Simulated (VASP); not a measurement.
# LiGa2B2O6 (a cell with a defect) in VASP: single point with PBEsol

Aim: the single point of LiGa2B2O6 (a cell with a defect) with PBEsol.

All numbers are computed with VASP 6.6.1; they aren't measurements. Logs are shortened: lines on timing, memory, paths and dates and some standing lists are left out, and cuts for length are marked.

**1. The cell of the first run**

The cell holds a defect, 11 atoms: a = 5.416 Å, b = 5.416 Å, c = 5.416 Å, α = 50.08°, β = 50.08°, γ = 50.08°.

**2. Single point, PBEsol**

Input file INCAR:

```
SYSTEM = LiGa2B2O6
  ALGO = Normal
  EDIFF = 1E-7
  ENCUT = 520
  GGA = PS
  ISIF = 2
  ISMEAR = 0
  LASPH = .TRUE.
  LCHARG = .FALSE.
  LREAL = .FALSE.
  LWAVE = .FALSE.
  NBANDS = 46
  NELECT = 70.0
  NELM = 100
  PREC = Accurate
  SIGMA = 0.05
```

Input file KPOINTS:

```
k-points
0
G
  6 6 6
  0 0 0
```

Input file POSCAR:

```
LiGa2B2O6
1.0
    2.2923735360      1.3235024781      4.7254004297
   -2.2923735360      1.3235024781      4.7254004297
    0.0000000000     -2.6470049562      4.7254004297
Ga B O Li
2 2 6 1
Direct
    0.0000000000      0.0000000000      0.0000000000
    0.5000000000      0.5000000000      0.5000000000
    0.2500000000      0.2500000000      0.2500000000
    0.7500000000      0.7500000000      0.7500000000
    0.5510843409      0.2500000000      0.9489156591
    0.9489156591      0.5510843409      0.2500000000
    0.2500000000      0.9489156591      0.5510843409
    0.4489156591      0.7500000000      0.0510843409
    0.0510843409      0.4489156591      0.7500000000
    0.7500000000      0.0510843409      0.4489156591
   -0.4166666667     -0.0833333333      1.2500000000
```

Potentials or basis: VASP PAW PBE potentials, release 64 (Ga_d, B, O, Li_sv).

Launch:

```bash
> cat potpaw_PBE.64/Ga_d/POTCAR potpaw_PBE.64/B/POTCAR potpaw_PBE.64/O/POTCAR potpaw_PBE.64/Li_sv/POTCAR > POTCAR
> mpirun -np 1 vasp_std > vasp.out
```

OUTCAR:

```text
SYSTEM = LiGa2B2O6
   EDIFF = 1E-7
   ENCUT = 520
   GGA = PS
   ISIF = 2
   ISMEAR = 0
   LASPH = .TRUE.
   LREAL = .FALSE.
   NELECT = 70.0
   NELM = 100
   PREC = Accurate

 ion  position               nearest neighbor table
   1  0.000  0.000  0.000-  11 1.93   8 1.99   5 1.99   9 1.99   6 1.99  10 1.99   7 1.99
   2  0.500  0.500  0.500-  11 1.93  10 1.99   7 1.99   6 1.99   9 1.99   8 1.99   5 1.99
   3  0.250  0.250  0.250-   6 1.38   5 1.38   7 1.38  11 1.53
   4  0.750  0.750  0.750-   9 1.38   8 1.38  10 1.38
   5  0.551  0.250  0.949-   3 1.38  11 1.46   1 1.99   2 1.99
   6  0.949  0.551  0.250-   3 1.38  11 1.68   1 1.99   2 1.99
   7  0.250  0.949  0.551-   3 1.38  11 1.46   2 1.99   1 1.99
   8  0.449  0.750  0.051-   4 1.38   1 1.99   2 1.99
   9  0.051  0.449  0.750-   4 1.38   2 1.99   1 1.99
  10  0.750  0.051  0.449-   4 1.38   2 1.99   1 1.99
  11  0.583  0.917  0.250-   5 1.46   7 1.46   3 1.53   6 1.68   1 1.93   2 1.93

  LATTYP: Found a trigonal (rhomboedric) cell.
 ALAT       =     5.4162758847
 COS(alpha) =     0.6417392648

  Lattice vectors:

 A1 = (   2.2923735360,   1.3235024781,   4.7254004297)
 A2 = (  -2.2923735360,   1.3235024781,   4.7254004297)
 A3 = (   0.0000000000,  -2.6470049562,   4.7254004297)

Analysis of symmetry for initial positions (statically):
=====================================================================
 Subroutine PRICEL returns:
 Original cell was already a primitive cell.

 Routine SETGRP: Setting up the symmetry group for a
 trigonal (rhombohedral) supercell.

 Subroutine GETGRP returns: Found  2 space group operations
 (whereof  1 operations were pure point group operations)
 out of a pool of 12 trial point group operations.

The static configuration has the point symmetry C_1 .
 The point group associated with its full space group is C_2 .

Analysis of symmetry for dynamics (positions and initial velocities):
=====================================================================
 Subroutine PRICEL returns:
 Original cell was already a primitive cell.

 Routine SETGRP: Setting up the symmetry group for a
 trigonal (rhombohedral) supercell.

 Subroutine GETGRP returns: Found  2 space group operations
 (whereof  1 operations were pure point group operations)
 out of a pool of 12 trial point group operations.

The dynamic configuration has the point symmetry C_1 .
 The point group associated with its full space group is C_2 .

 Subroutine INISYM returns: Found  2 space group operations
 (whereof  1 operations are pure point group operations),
 and found     1 'primitive' translations

----------------------------------------------------------------------------------------

                                     Primitive cell

  volume of cell :      86.0201

  direct lattice vectors                    reciprocal lattice vectors
     2.292373536  1.323502478  4.725400430     0.218114540  0.125928489  0.070540759
    -2.292373536  1.323502478  4.725400430    -0.218114540  0.125928489  0.070540759
     0.000000000 -2.647004956  4.725400430     0.000000000 -0.251856977  0.070540759

  length of vectors
     5.416275885  5.416275885  5.416275885     0.261549107  0.261549107  0.261549107

  position of ions in fractional coordinates (direct lattice)
     0.000000000  0.000000000  0.000000000
     0.500000000  0.500000000  0.500000000
     0.250000000  0.250000000  0.250000000
     0.750000000  0.750000000  0.750000000
     0.551084341  0.250000000  0.948915659
     0.948915659  0.551084341  0.250000000
     0.250000000  0.948915659  0.551084341
     0.448915659  0.750000000  0.051084341
     0.051084341  0.448915659  0.750000000
     0.750000000  0.051084341  0.448915659
     0.583333333  0.916666667  0.250000000

  ion indices of the primitive-cell ions
   primitive index   ion index
                 1           1
                 2           2
                 3           3
                 4           4
                 5           5
                 6           6
                 7           7
                 8           8
                 9           9
                10          10
                11          11

----------------------------------------------------------------------------------------

 KPOINTS: k-points

Automatic generation of k-mesh.
 Grid dimensions read from file:
 generate k-points for:    6    6    6

 Generating k-lattice:

  Cartesian coordinates                     Fractional coordinates (reciprocal lattice)
     0.036352423  0.020988081  0.011756793     0.166666667  0.000000000 -0.000000000
    -0.036352423  0.020988081  0.011756793     0.000000000  0.166666667 -0.000000000
     0.000000000 -0.041976163  0.011756793    -0.000000000 -0.000000000  0.166666667

  Length of vectors
     0.043591518  0.043591518  0.043591518

  Shift w.r.t. Gamma in fractional coordinates (k-lattice)
     0.000000000  0.000000000  0.000000000

 Subroutine IBZKPT returns following result:
 ===========================================

 Found     68 irreducible k-points:

 Following reciprocal coordinates:
            Coordinates               Weight
  0.000000  0.000000  0.000000      1.000000
  0.166667  0.000000  0.000000      4.000000
  0.000000  0.000000  0.166667      2.000000
  0.333333 -0.000000  0.000000      4.000000
  0.000000  0.000000  0.333333      2.000000
  0.500000 -0.000000  0.000000      2.000000
[... 16 lines left out ...]
  0.500000  0.333333  0.000000      4.000000
  0.500000  0.000000 -0.333333      4.000000
 [... further k-points ...]
   k-points           NKPTS =     68   k-points in BZ     NKDIM =     68   number of bands    NBANDS=     46
   number of dos      NEDOS =    301   number of ions     NIONS =     11
   total plane-waves  NPLWV =  64000
   dimension x,y,z NGX =    40 NGY =   40 NGZ =   40
   dimension x,y,z NGXF=    80 NGYF=   80 NGZF=   80
   ions per type =               2   2   6   1
   NGX,Y,Z   is equivalent  to a cutoff of  12.28, 12.28, 12.28 a.u.
   NGXF,Y,Z  is equivalent  to a cutoff of  24.56, 24.56, 24.56 a.u.
 SYSTEM =  LiGa2B2O6
   PREC   = accura    normal or accurate (medium, high low for compatibility)
   ISTART =      0    job   : 0-new  1-cont  2-samecut
   ICHARG =      2    charge: 1-file 2-atom 10-const
   ISPIN  =      1    spin polarized calculation?
   LNONCOLLINEAR =      F non collinear calculations
   LSORBIT =      F    spin-orbit coupling
   LASPH  =      T    aspherical Exc in radial PAW
   ENCUT  =  520.0 eV  38.22 Ry    6.18 a.u.  10.07 10.07 10.07*2*pi/ulx,y,z
   NELM   =    100;   NELMIN=  2; NELMDL= -5     # of ELM steps
   EDIFF  = 0.1E-06   stopping-criterion for ELM
   LREAL  =      F    real-space projection
   EDIFFG = 0.1E-05   stopping-criterion for IOM
   NSW    =      0    number of steps for IOM
   IBRION =     -1    ionic relax: 0-MD 1-quasi-New 2-CG
   NFREE  =      0    steps in history (QN), initial steepest desc. (CG)
   ISIF   =      2    stress and relaxation
   ISYM   =      2    0-nonsym 1-usesym 2-fastsym
   POTIM  = 0.5000    time-step for ionic-motion
   TEBEG  =    0.0;   TEEND  =   0.0 temperature during run
   PSTRESS=    0.0 pullay stress
   NELECT =      70.0000    total number of electrons
   NUPDOWN=      -1.0000    fix difference up-down
   EMIN   =  10.00;   EMAX   =-10.00  energy-range for DOS
   EFERMI =   0.00;   METHOD = LEGACY
   ISMEAR =     0;   SIGMA  =   0.05  broadening in eV -4-tet -1-fermi 0-gaus
   EFERMI_NEDOS =   21; number of points for ismear=-14 and -15
   IALGO  =     38    algorithm
   IMIX   =      4    mixing-type and parameters
     AMIX     =   0.40;   BMIX     =  1.00
     AMIX_MAG =   1.60;   BMIX_MAG =  1.00
  volume/ion in A,a.u.               =       7.82        52.77
  Fermi-wavevector in a.u.,A,eV,Ry     =   1.528413  2.888283 31.783857  2.336048
  Thomas-Fermi vector in A             =   2.636175
   LORBIT       =      0    0 simple, 1 ext, 2 COOP (PROOUT), +10 PAW based schemes
   GGA     = PS    functional components
   LHFCALC =     F    Hartree Fock is set to
   AEXX    =    0.0000 exact exchange contribution
   IVDW    =     0    specifies the selected vdW correction
   LEPSILON=     F    determine dielectric tensor
   LRPA    =     F    only Hartree local field effects (RPA)
 non-spin polarized calculation
 Gauss-broadening in eV      SIGMA  =   0.05
  energy-cutoff  :      520.00
  volume of cell :       86.02
 maximum number of plane-waves:      2351
   NGX = 21   NGY = 21   NGZ = 21

 number of electron      70.0000007 magnetization

 Free energy of the ion-electron system (eV)
  ---------------------------------------------------
  ext. energy  EPLUGINS =         0.00000000
  ---------------------------------------------------
  free energy    TOTEN  =       -78.31089498 eV

  energy without entropy =      -78.31089498  energy(sigma->0) =      -78.31089498

 E-fermi :   4.7313     XC(G=0): -12.1761

 val. band max:        4.4664764040   @ k =  -0.3333   0.3333   0.0000
 cond. band min:       8.3222019242   @ k =   0.0000   0.0000   0.0000
 fundamental gap:      3.8557255202
 Fermi energy:         4.7313251323

 k-point     1 :       0.0000    0.0000    0.0000
  band No.  band energies     occupation
      1     -39.6161      2.00000
      2     -15.8779      2.00000
      3     -14.4793      2.00000
      4     -14.2973      2.00000
      5     -14.1373      2.00000
      6     -12.8690      2.00000
[... 38 lines left out ...]
     45      16.8663      0.00000
     46      16.9300      0.00000

 k-point     2 :       0.1667    0.0000    0.0000
  band No.  band energies     occupation
      1     -39.6160      2.00000
      2     -15.8028      2.00000
      3     -14.5454      2.00000
      4     -14.3808      2.00000
      5     -13.9882      2.00000
      6     -12.9315      2.00000
[... 38 lines left out ...]
     45      16.3946      0.00000
     46      17.0092      0.00000

 k-point     3 :       0.0000    0.0000    0.1667
  band No.  band energies     occupation
      1     -39.6159      2.00000
      2     -15.7721      2.00000
      3     -14.5699      2.00000
      4     -14.2681      2.00000
      5     -14.1372      2.00000
      6     -12.9519      2.00000
[... 38 lines left out ...]
     45      16.4723      0.00000
     46      16.7231      0.00000

 k-point     4 :       0.3333   -0.0000    0.0000
  band No.  band energies     occupation
      1     -39.6158      2.00000
      2     -15.6294      2.00000
      3     -14.7105      2.00000
      4     -14.3705      2.00000
      5     -13.8414      2.00000
      6     -13.0932      2.00000
[... 920 lines left out ...]
     45      16.1656      0.00000
     46      17.3144      0.00000

 k-point    23 :       0.5000    0.3333    0.0000
  band No.  band energies     occupation
      1     -39.6156      2.00000
      2     -15.2735      2.00000
      3     -14.8768      2.00000
      4     -14.3220      2.00000
      5     -14.0851      2.00000
      6     -13.2663      2.00000
[... 38 lines left out ...]
     45      16.4930      0.00000
     46      17.2474      0.00000

 k-point    24 :       0.5000    0.0000   -0.3333
  band No.  band energies     occupation
      1     -39.6157      2.00000
      2     -15.5015      2.00000
      3     -14.7056      2.00000
      4     -14.3274      2.00000
      5     -13.9827      2.00000
      6     -13.1264      2.00000
[... 38 lines left out ...]
     45      16.6258      0.00000
     46      17.5533      0.00000

 [... further k-points ...]
[... 5 lines left out ...]
  --------------------------------------------------------------------------------------
  -------------------------------------------------------------------------------------
  Total        7.9587820      6.2212429     -6.5050515      0.0000000      6.0525444      0.0000000
  in kB      148.2371921    115.8744619   -121.1605702      0.0000000    112.7323493      0.0000000
  external PRESSURE =      47.6503612 kB  Pullay stress =       0.0000000 kB

 VOLUME and BASIS-vectors are now :
 -----------------------------------------------------------------------------
  energy-cutoff  :      520.00
  volume of cell :       86.02
      direct lattice vectors                 reciprocal lattice vectors
     2.292373536  1.323502478  4.725400430     0.218114540  0.125928489  0.070540759
    -2.292373536  1.323502478  4.725400430    -0.218114540  0.125928489  0.070540759
     0.000000000 -2.647004956  4.725400430     0.000000000 -0.251856977  0.070540759

 POSITION                                       TOTAL-FORCE (eV/Angst)
 -----------------------------------------------------------------------------------
      0.00000      0.00000      0.00000         1.480641      2.800634      3.858491
      0.00000      0.00000      7.08810         1.480641     -2.800634     -3.858491
      0.00000      0.00000      3.54405        -6.777794     -0.000000      0.000000
      0.00000      0.00000     10.63215         0.496455     -0.000000      0.000000
      0.69020     -1.45155      8.26945        -2.586256      3.060203      0.078351
      0.91198      1.32350      8.26945         0.401461     -0.000000      0.000000
     -1.60218      0.12804      8.26945        -2.586256     -3.060203     -0.078351
     -0.69020      1.45155      5.90675        -0.188097     -0.343417      0.399278
     -0.91198     -1.32350      5.90675         0.290116     -0.000000      0.000000
      1.60218     -0.12804      5.90675        -0.188097      0.343417     -0.399278
     -0.76412      1.32350      8.26945         8.177185     -0.000000      0.000000
 -----------------------------------------------------------------------------------
    total drift:                               -0.000170     -0.000000      0.000000

  FREE ENERGIE OF THE ION-ELECTRON SYSTEM (eV)
  ---------------------------------------------------
  free  energy   TOTEN  =       -78.3108949828 eV

  energy  without entropy=      -78.3108949828  energy(sigma->0) =      -78.31089498
```

Run time: 5.1 min. Hardware: 1 thread of Intel Xeon Platinum 8375C at 2.90GHz (Ice Lake), shared host; peak memory 0.4 GiB.

What came out:

| Item | Value |
| --- | --- |
| Free energy | -78.3109 eV |
| Largest force | 8.177 eV/Å |

Forces in eV/Å, atoms in the order of the input:
```
Ga   1.481  2.801  3.858
Ga   1.481 -2.801 -3.858
B   -6.778  0.000  0.000
B    0.496  0.000  0.000
O   -2.586  3.060  0.078
O    0.401  0.000  0.000
O   -2.586 -3.060 -0.078
O   -0.188 -0.343  0.399
O    0.290  0.000  0.000
O   -0.188  0.343 -0.399
Li   8.177  0.000  0.000
```

Levels at points of the mesh, in eV from the Fermi level:
```tsv
k point	band 32	band 33	band 34	band 35	band 36	band 37	band 38	band 39
(0.00, 0.00, 0.00)	-1.65	-1.47	-0.49	-0.35	3.59	5.49	6.41	7.97
(0.50, 0.00, 0.00)	-1.90	-1.46	-0.83	-0.40	4.83	5.27	6.64	7.30
(0.00, 0.00, 0.50)	-1.84	-1.36	-0.98	-0.47	4.92	4.99	6.75	7.22
(0.50, 0.50, 0.00)	-2.38	-1.45	-0.88	-0.49	5.23	5.98	6.65	7.32
(0.50, 0.00, 0.50)	-1.95	-1.33	-1.02	-0.48	5.41	6.17	6.67	7.35
(0.50, 0.50, 0.50)	-1.98	-1.83	-0.72	-0.60	4.27	4.67	7.25	7.53
```

Caveat: the cell carries a net charge on a neutralising background, which shifts energy and pressure; the cell is charged against a uniform background, so pressure and absolute levels hang on convention; the cutoff is under 1.25 times the usual one of these potentials, so pressure, stress and relaxed cells hold a basis-set (Pulay) error; the PAW data sets were made with another functional, which shifts forces and pressure a little.
